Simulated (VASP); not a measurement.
# LiPb (Pm-3m) in VASP: equation of state

How stiff is LiPb in PBE, and what volume does it want? The cell is scaled to several volumes.

Everything below comes from runs of VASP 6.6.1. Logs are shortened: lines on timing, memory, paths and dates and some standing lists are left out, and cuts for length are marked.

## (1) The crystal as given

Symmetry: Pm-3m, No. 221, cubic system. The conventional cell has a = 3.522 Å, b = 3.522 Å, c = 3.522 Å, α = 90.00°, β = 90.00°, γ = 90.00°. Pb (site symmetry m-3m) has 8 Li at 3.05 Å as nearest neighbours. Li (site symmetry m-3m) is surrounded by 8 Pb at 3.05 Å.

## (2) Equation of state, PBE, 20.53 Å³/atom (volume scaled by 0.94)

Input file INCAR:

```
PREC = Accurate ; ENCUT = 520
EDIFF = 1E-7 ; ISMEAR = -1
SIGMA = 0.05 ; LREAL = False
LASPH = True ; NELM = 100
ALGO = Normal ; ISIF = 2
LWAVE = False ; LCHARG = False
GGA = PE ; NBANDS = 16
```

Input file KPOINTS:

```
Automatic mesh
0
Gamma
  8 8 8
```

Input file POSCAR:

```
LiPb
1.0
    3.4501022749      0.0000000000      0.0000000000
    0.0000000000      3.4501022749      0.0000000000
    0.0000000000      0.0000000000      3.4501022749
Pb Li
1 1
Direct
    0.0000000000      0.0000000000      0.0000000000
    0.5000000000      0.5000000000      0.5000000000
```

Potentials or basis: VASP PAW PBE potentials, release 64 (Pb_d, Li_sv).

On the command line:

```bash
$ cat potpaw_PBE.64/Pb_d/POTCAR potpaw_PBE.64/Li_sv/POTCAR > POTCAR
$ mpirun -np 1 vasp_std > vasp.out
```

OUTCAR:

```text
PREC = Accurate
   ENCUT = 520
   EDIFF = 1E-7
   ISMEAR = -1
   LREAL = False
   LASPH = True
   NELM = 100
   ISIF = 2
   GGA = PE

 ion  position               nearest neighbor table
   1  0.000  0.000  0.000-   2 2.99   2 2.99   2 2.99   2 2.99   2 2.99   2 2.99   2 2.99   2 2.99

   2  0.500  0.500  0.500-   1 2.99   1 2.99   1 2.99   1 2.99   1 2.99   1 2.99   1 2.99   1 2.99

  LATTYP: Found a simple cubic cell.
 ALAT       =     3.4501022749

  Lattice vectors:

 A1 = (   3.4501022749,   0.0000000000,   0.0000000000)
 A2 = (   0.0000000000,   3.4501022749,   0.0000000000)
 A3 = (   0.0000000000,   0.0000000000,   3.4501022749)

Analysis of symmetry for initial positions (statically):
=====================================================================
 Subroutine PRICEL returns:
 Original cell was already a primitive cell.

 Routine SETGRP: Setting up the symmetry group for a
 simple cubic supercell.

 Subroutine GETGRP returns: Found 48 space group operations
 (whereof 48 operations were pure point group operations)
 out of a pool of 48 trial point group operations.

The static configuration has the point symmetry O_h .

Analysis of symmetry for dynamics (positions and initial velocities):
=====================================================================
 Subroutine PRICEL returns:
 Original cell was already a primitive cell.

 Routine SETGRP: Setting up the symmetry group for a
 simple cubic supercell.

 Subroutine GETGRP returns: Found 48 space group operations
 (whereof 48 operations were pure point group operations)
 out of a pool of 48 trial point group operations.

The dynamic configuration has the point symmetry O_h .

 Subroutine INISYM returns: Found 48 space group operations
 (whereof 48 operations are pure point group operations),
 and found     1 'primitive' translations

----------------------------------------------------------------------------------------

                                     Primitive cell

  volume of cell :      41.0673

  direct lattice vectors                    reciprocal lattice vectors
     3.450102275  0.000000000  0.000000000     0.289846480  0.000000000  0.000000000
     0.000000000  3.450102275  0.000000000     0.000000000  0.289846480  0.000000000
     0.000000000  0.000000000  3.450102275     0.000000000  0.000000000  0.289846480

  length of vectors
     3.450102275  3.450102275  3.450102275     0.289846480  0.289846480  0.289846480

  position of ions in fractional coordinates (direct lattice)
     0.000000000  0.000000000  0.000000000
     0.500000000  0.500000000  0.500000000

  ion indices of the primitive-cell ions
   primitive index   ion index
                 1           1
                 2           2

----------------------------------------------------------------------------------------

 KPOINTS: Automatic mesh

Automatic generation of k-mesh.
 Grid dimensions read from file:
 generate k-points for:    8    8    8

 Generating k-lattice:

  Cartesian coordinates                     Fractional coordinates (reciprocal lattice)
     0.036230810  0.000000000  0.000000000     0.125000000  0.000000000  0.000000000
     0.000000000  0.036230810  0.000000000     0.000000000  0.125000000  0.000000000
     0.000000000  0.000000000  0.036230810     0.000000000  0.000000000  0.125000000

  Length of vectors
     0.036230810  0.036230810  0.036230810

  Shift w.r.t. Gamma in fractional coordinates (k-lattice)
     0.000000000  0.000000000  0.000000000

 Subroutine IBZKPT returns following result:
 ===========================================

 Found     35 irreducible k-points:

 Following reciprocal coordinates:
            Coordinates               Weight
  0.000000  0.000000  0.000000      1.000000
  0.125000  0.000000  0.000000      6.000000
  0.250000  0.000000  0.000000      6.000000
  0.375000  0.000000  0.000000      6.000000
  0.500000  0.000000  0.000000      3.000000
  0.125000  0.125000  0.000000     12.000000
[... 27 lines left out ...]
  0.500000  0.500000  0.375000      6.000000
  0.500000  0.500000  0.500000      1.000000
   k-points           NKPTS =     35   k-points in BZ     NKDIM =     35   number of bands    NBANDS=     16
   number of dos      NEDOS =    301   number of ions     NIONS =      2
   total plane-waves  NPLWV =  21952
   dimension x,y,z NGX =    28 NGY =   28 NGZ =   28
   dimension x,y,z NGXF=    56 NGYF=   56 NGZF=   56
   ions per type =               1   1
   NGX,Y,Z   is equivalent  to a cutoff of  13.49, 13.49, 13.49 a.u.
   NGXF,Y,Z  is equivalent  to a cutoff of  26.98, 26.98, 26.98 a.u.
 SYSTEM =  unknown system
   PREC   = accura    normal or accurate (medium, high low for compatibility)
   ISTART =      0    job   : 0-new  1-cont  2-samecut
   ICHARG =      2    charge: 1-file 2-atom 10-const
   ISPIN  =      1    spin polarized calculation?
   LNONCOLLINEAR =      F non collinear calculations
   LSORBIT =      F    spin-orbit coupling
   LASPH  =      T    aspherical Exc in radial PAW
   ENCUT  =  520.0 eV  38.22 Ry    6.18 a.u.   6.41  6.41  6.41*2*pi/ulx,y,z
   NELM   =    100;   NELMIN=  2; NELMDL= -5     # of ELM steps
   EDIFF  = 0.1E-06   stopping-criterion for ELM
[... 12 lines left out ...]
   EMIN   =  10.00;   EMAX   =-10.00  energy-range for DOS
   EFERMI =   0.00;   METHOD = LEGACY
   ISMEAR =    -1;   SIGMA  =   0.05  broadening in eV -4-tet -1-fermi 0-gaus
   EFERMI_NEDOS =   21; number of points for ismear=-14 and -15
   IALGO  =     38    algorithm
   IMIX   =      4    mixing-type and parameters
     AMIX     =   0.40;   BMIX     =  1.00
     AMIX_MAG =   1.60;   BMIX_MAG =  1.00
  volume/ion in A,a.u.               =      20.53       138.57
  Fermi-wavevector in a.u.,A,eV,Ry     =   1.220092  2.305639 20.253959  1.488624
  Thomas-Fermi vector in A             =   2.355321
   LORBIT       =      0    0 simple, 1 ext, 2 COOP (PROOUT), +10 PAW based schemes
   GGA     = PE    functional components
   LHFCALC =     F    Hartree Fock is set to
   AEXX    =    0.0000 exact exchange contribution
   IVDW    =     0    specifies the selected vdW correction
   LEPSILON=     F    determine dielectric tensor
   LRPA    =     F    only Hartree local field effects (RPA)
 non-spin polarized calculation
  energy-cutoff  :      520.00
  volume of cell :       41.07
 maximum number of plane-waves:      1141
 NGX is ok and might be reduce to    28
   NGX = 13   NGY = 13   NGZ = 13

 number of electron      16.9999999 magnetization

 Free energy of the ion-electron system (eV)
  ---------------------------------------------------
  ext. energy  EPLUGINS =         0.00000000
  ---------------------------------------------------
  free energy    TOTEN  =        -5.94870264 eV

  energy without entropy =       -5.93902037  energy(sigma->0) =       -5.94386150

 E-fermi :   6.2173     XC(G=0):  -9.7962

 val. band max:        6.2049798718   @ k =   0.2500   0.2500   0.2500
 cond. band min:       6.3328422555   @ k =   0.5000   0.2500   0.0000
 fundamental gap:      0.1278623837
 Fermi energy:         6.2173126324

 k-point     1 :       0.0000    0.0000    0.0000
  band No.  band energies     occupation
      1     -40.4196      2.00000
      2     -10.7185      2.00000
      3     -10.7185      2.00000
      4     -10.4084      2.00000
      5     -10.4084      2.00000
      6     -10.4084      2.00000
[... 8 lines left out ...]
     15      19.7719      0.00000
     16      19.7719      0.00000

 k-point     2 :       0.1250    0.0000    0.0000
  band No.  band energies     occupation
      1     -40.4193      2.00000
      2     -10.7156      2.00000
      3     -10.6790      2.00000
      4     -10.4229      2.00000
      5     -10.4229      2.00000
      6     -10.4071      2.00000
[... 8 lines left out ...]
     15      18.7926      0.00000
     16      19.1290      0.00000

 k-point     3 :       0.2500    0.0000    0.0000
  band No.  band energies     occupation
      1     -40.4187      2.00000
      2     -10.7089      2.00000
      3     -10.5850      2.00000
      4     -10.4578      2.00000
      5     -10.4578      2.00000
      6     -10.4040      2.00000
[... 8 lines left out ...]
     15      17.0941      0.00000
     16      18.4883      0.00000

 k-point     4 :       0.3750    0.0000    0.0000
  band No.  band energies     occupation
      1     -40.4180      2.00000
      2     -10.7021      2.00000
      3     -10.4924      2.00000
      4     -10.4922      2.00000
      5     -10.4922      2.00000
      6     -10.4010      2.00000
[... 8 lines left out ...]
     15      16.6160      0.00000
     16      16.8965      0.00000

 k-point     5 :       0.5000    0.0000    0.0000
  band No.  band energies     occupation
      1     -40.4178      2.00000
      2     -10.6992      2.00000
      3     -10.5064      2.00000
      4     -10.5064      2.00000
      5     -10.4545      2.00000
      6     -10.3997      2.00000
[... 8 lines left out ...]
     15      16.0745      0.00000
     16      16.2884      0.00000

 k-point     6 :       0.1250    0.1250    0.0000
  band No.  band energies     occupation
      1     -40.4190      2.00000
      2     -10.6950      2.00000
      3     -10.6569      2.00000
      4     -10.4381      2.00000
      5     -10.4224      2.00000
      6     -10.4207      2.00000
[... 8 lines left out ...]
     15      18.3479      0.00000
     16      18.8335      0.00000
[... 476 lines left out ...]
 k-point    32 :       0.3750    0.3750    0.3750
  band No.  band energies     occupation
      1     -40.4153      2.00000
      2     -10.5893      2.00000
      3     -10.5890      2.00000
      4     -10.5890      2.00000
      5     -10.3253      2.00000
      6     -10.3253      2.00000
[... 8 lines left out ...]
     15      24.3091      0.00000
     16      24.3091      0.00000

 k-point    33 :       0.5000    0.3750    0.3750
  band No.  band energies     occupation
      1     -40.4150      2.00000
      2     -10.6072      2.00000
      3     -10.6071      2.00000
      4     -10.5875      2.00000
      5     -10.3240      2.00000
      6     -10.2790      2.00000
[... 8 lines left out ...]
     15      25.2726      0.00000
     16      25.6463      0.00000

 k-point    34 :       0.5000    0.5000    0.3750
  band No.  band energies     occupation
      1     -40.4147      2.00000
      2     -10.6260      2.00000
      3     -10.6056      2.00000
      4     -10.6056      2.00000
      5     -10.3008      2.00000
      6     -10.2542      2.00000
[... 8 lines left out ...]
     15      26.4453      0.00000
     16      26.4460      0.00000

 k-point    35 :       0.5000    0.5000    0.5000
  band No.  band energies     occupation
      1     -40.4145      2.00000
      2     -10.6245      2.00000
      3     -10.6245      2.00000
      4     -10.6245      2.00000
      5     -10.2533      2.00000
      6     -10.2533      2.00000
[... 8 lines left out ...]
     15      27.5872      0.00000
     16      27.5872      0.00000

------------------------ aborting loop because EDIFF is reached ----------------------------------------

  FORCE on cell =-STRESS in cart. coord.  units (eV):
  Direction    XX          YY          ZZ          XY          YZ          ZX
  --------------------------------------------------------------------------------------
  -------------------------------------------------------------------------------------
  Total        1.0629737      1.0629737      1.0629737      0.0000000      0.0000000      0.0000000
  in kB       41.4703034     41.4703034     41.4703034      0.0000000      0.0000000      0.0000000
  external PRESSURE =      41.4703034 kB  Pullay stress =       0.0000000 kB

 VOLUME and BASIS-vectors are now :
 -----------------------------------------------------------------------------
  energy-cutoff  :      520.00
  volume of cell :       41.07
      direct lattice vectors                 reciprocal lattice vectors
     3.450102275  0.000000000  0.000000000     0.289846480  0.000000000  0.000000000
     0.000000000  3.450102275  0.000000000     0.000000000  0.289846480  0.000000000
     0.000000000  0.000000000  3.450102275     0.000000000  0.000000000  0.289846480

 POSITION                                       TOTAL-FORCE (eV/Angst)
 -----------------------------------------------------------------------------------
      0.00000      0.00000      0.00000         0.000000      0.000000      0.000000
      1.72505      1.72505      1.72505         0.000000      0.000000      0.000000
 -----------------------------------------------------------------------------------
    total drift:                                0.000000      0.000000      0.000000

  FREE ENERGIE OF THE ION-ELECTRON SYSTEM (eV)
  ---------------------------------------------------
  free  energy   TOTEN  =        -5.9487026430 eV

  energy  without entropy=       -5.9390203658  energy(sigma->0) =       -5.94386150
```

Run time: 12 s. Hardware: 1 thread of AMD EPYC 9R45 (Zen 5), shared host; peak memory 0.13 GiB.

Results:

| Quantity | Value |
| --- | --- |
| Free energy | -5.9487 eV |
| Band gap on the k mesh | none (metal or under the smearing width) |

Caveat: the cutoff is under 1.25 times the usual one of these potentials, so pressure, stress and relaxed cells hold a basis-set (Pulay) error.

## (3) Equation of state, PBE, 20.97 Å³/atom (volume scaled by 0.96)

Input file INCAR:

```
SYSTEM = LiPb
  PREC = Accurate
  ENCUT = 520
  EDIFF = 1E-7
  ISMEAR = -1
  SIGMA = 0.05
  LREAL = .FALSE.
  LASPH = .TRUE.
  NELM = 60
  ALGO = Normal
  ISIF = 2
  LWAVE = .FALSE.
  LCHARG = .FALSE.
  GGA = PE
  NBANDS = 16
```

Input file KPOINTS:

```
regular mesh
0
G
  8 8 8
  0 0 0
```

Input file POSCAR:

```
LiPb
1.0
    3.4743995703      0.0000000000      0.0000000000
    0.0000000000      3.4743995703      0.0000000000
    0.0000000000      0.0000000000      3.4743995703
Pb Li
1 1
Direct
    0.0000000000      0.0000000000      0.0000000000
    0.5000000000      0.5000000000      0.5000000000
```

Potentials or basis: VASP PAW PBE potentials, release 64 (Pb_d, Li_sv).

On the command line:

```bash
$ cat potpaw_PBE.64/Pb_d/POTCAR potpaw_PBE.64/Li_sv/POTCAR > POTCAR
$ mpirun -np 1 vasp_std > vasp.out
```

Run time: 13 s. Hardware: 1 thread of AMD EPYC 9R45 (Zen 5), shared host; peak memory 0.13 GiB.

The run converged. Its results:

```
Free energy            : -5.9692 eV
Band gap on the k mesh : none (metal or under the smearing width)
```

Caveat: the cutoff is under 1.25 times the usual one of these potentials, so pressure, stress and relaxed cells hold a basis-set (Pulay) error.

## (4) Equation of state, PBE, 21.41 Å³/atom (volume scaled by 0.98)

Input file INCAR:

```
SYSTEM = LiPb
PREC     = Accurate       ! precision mode
ENCUT    = 520            ! plane-wave cutoff, eV
EDIFF    = 1E-7           ! SCF threshold, eV
ISMEAR   = -1             ! smearing method
SIGMA    = 0.05           ! smearing width, eV
LREAL    = .FALSE.        ! projectors in reciprocal space
LASPH    = .TRUE.         ! aspherical terms in the spheres
NELM     = 80             ! most SCF steps
ALGO     = Normal         ! electronic algorithm
ISIF     = 2              ! what is computed and relaxed
LWAVE    = .FALSE.        ! write WAVECAR
LCHARG   = .FALSE.        ! write CHGCAR
GGA      = PE             ! functional
NBANDS   = 16             ! bands
```

Input file KPOINTS:

```
Automatic mesh
0
G
  8 8 8
  0 0 0
```

Input file POSCAR:

```
LiPb
1.0
    3.4983617039      0.0000000000      0.0000000000
    0.0000000000      3.4983617039      0.0000000000
    0.0000000000      0.0000000000      3.4983617039
Pb Li
1 1
Direct
    0.0000000000      0.0000000000      0.0000000000
    0.5000000000      0.5000000000      0.5000000000
```

On the command line:

```bash
$ cat potpaw_PBE.64/Pb_d/POTCAR potpaw_PBE.64/Li_sv/POTCAR > POTCAR
$ mpirun -np 1 vasp_std > vasp.out
```

It took 12 s on 1 thread of AMD EPYC 9R45 (Zen 5), shared host; peak memory 0.13 GiB.

Results (log left out):

```
Free energy            : -5.9846 eV
Band gap on the k mesh : none (metal or under the smearing width)
```

Caveat: the cutoff is under 1.25 times the usual one of these potentials, so pressure, stress and relaxed cells hold a basis-set (Pulay) error.

## (5) Equation of state, PBE, 22.28 Å³/atom (volume scaled by 1.02)

Input file INCAR:

```
PREC = Accurate
ENCUT = 520
EDIFF = 1E-7
ISMEAR = -1
SIGMA = 0.05
LREAL = F
LASPH = T
NELM = 100
ALGO = Normal
ISIF = 2
LWAVE = F
LCHARG = F
GGA = PE
NBANDS = 16
```

Input file KPOINTS:

```
regular mesh
0
Gamma
  8 8 8
```

Input file POSCAR:

```
LiPb
1.0
    3.5453251831      0.0000000000      0.0000000000
    0.0000000000      3.5453251831      0.0000000000
    0.0000000000      0.0000000000      3.5453251831
Pb Li
1 1
Direct
    0.0000000000      0.0000000000      0.0000000000
    0.5000000000      0.5000000000      0.5000000000
```

On the command line:

```bash
$ cat potpaw_PBE.64/Pb_d/POTCAR potpaw_PBE.64/Li_sv/POTCAR > POTCAR
$ mpirun -np 1 vasp_std > vasp.out
```

It took 12 s on 1 thread of AMD EPYC 9R45 (Zen 5), shared host; peak memory 0.14 GiB.

Results (log left out):

```
Free energy            : -6.0021 eV
Band gap on the k mesh : none (metal or under the smearing width)
```

Caveat: the cutoff is under 1.25 times the usual one of these potentials, so pressure, stress and relaxed cells hold a basis-set (Pulay) error.

## (6) Equation of state, PBE, 22.72 Å³/atom (volume scaled by 1.04)

Input file INCAR:

```
SYSTEM = LiPb
ALGO     = Normal         ! electronic algorithm
EDIFF    = 1E-7           ! SCF threshold, eV
ENCUT    = 520            ! plane-wave cutoff, eV
GGA      = PE             ! functional
ISIF     = 2              ! what is computed and relaxed
ISMEAR   = -1             ! smearing method
LASPH    = .TRUE.         ! aspherical terms in the spheres
LCHARG   = .FALSE.        ! write CHGCAR
LREAL    = .FALSE.        ! projectors in reciprocal space
LWAVE    = .FALSE.        ! write WAVECAR
NBANDS   = 16             ! bands
NELM     = 60             ! most SCF steps
PREC     = Accurate       ! precision mode
SIGMA    = 0.05           ! smearing width, eV
```

Input file KPOINTS:

```
k-points
0
G
  8 8 8
  0 0 0
```

Input file POSCAR:

```
LiPb
1.0
    3.5683474203      0.0000000000      0.0000000000
    0.0000000000      3.5683474203      0.0000000000
    0.0000000000      0.0000000000      3.5683474203
Pb Li
1 1
Direct
    0.0000000000      0.0000000000      0.0000000000
    0.5000000000      0.5000000000      0.5000000000
```

Potentials or basis: VASP PAW PBE potentials, release 64 (Pb_d, Li_sv).

On the command line:

```bash
$ cat potpaw_PBE.64/Pb_d/POTCAR potpaw_PBE.64/Li_sv/POTCAR > POTCAR
$ mpirun -np 1 vasp_std > vasp.out
```

Wall time 12 s (1 thread of AMD EPYC 9R45 (Zen 5), shared host); peak memory 0.13 GiB.

Results (log left out):

- Free energy: -6.0049 eV
- Band gap on the k mesh: none (metal or under the smearing width)

Caveat: the cutoff is under 1.25 times the usual one of these potentials, so pressure, stress and relaxed cells hold a basis-set (Pulay) error.

## (7) Equation of state, PBE, 23.15 Å³/atom (volume scaled by 1.06)

Input file INCAR:

```
SYSTEM = LiPb
ALGO = Normal
EDIFF = 1E-7
ENCUT = 520
GGA = PE
ISIF = 2
ISMEAR = -1
LASPH = .TRUE.
LCHARG = .FALSE.
LREAL = .FALSE.
LWAVE = .FALSE.
NBANDS = 16
NELM = 100
PREC = Accurate
SIGMA = 0.05
```

KPOINTS is that of step 6.

Input file POSCAR:

```
LiPb
1.0
    3.5910763606      0.0000000000      0.0000000000
    0.0000000000      3.5910763606      0.0000000000
    0.0000000000      0.0000000000      3.5910763606
Pb Li
1 1
Direct
    0.0000000000      0.0000000000      0.0000000000
    0.5000000000      0.5000000000      0.5000000000
```

On the command line:

```bash
$ cat potpaw_PBE.64/Pb_d/POTCAR potpaw_PBE.64/Li_sv/POTCAR > POTCAR
$ mpirun -np 1 vasp_std > vasp.out
```

It took 12 s on 1 thread of AMD EPYC 9R45 (Zen 5), shared host; peak memory 0.14 GiB.

The run converged. Its results:

```
Free energy            : -6.0044 eV
Band gap on the k mesh : none (metal or under the smearing width)
```

Caveat: the cutoff is under 1.25 times the usual one of these potentials, so pressure, stress and relaxed cells hold a basis-set (Pulay) error.

## (8) Equation of state, PBE

This step only gathers the single runs of the series.

Results:

- Equilibrium volume: 22.86 Å³/atom
- Bulk modulus: 32 GPa
- Pressure derivative of the bulk modulus: 4.2

Energy against volume, from the lowest point:
| volume (Å³/atom) | energy (meV/atom) |
| --- | --- |
| 20.534 | 28.11 |
| 20.971 | 17.84 |
| 21.407 | 10.14 |
| 21.844 | 4.75 |
| 22.281 | 1.41 |
| 22.718 | 0.00 |
| 23.155 | 0.27 |

Caveat: the cutoff is under 1.25 times the usual one of these potentials, so pressure, stress and relaxed cells hold a basis-set (Pulay) error. Spin-orbit coupling is left out, which matters for the levels of Pb.
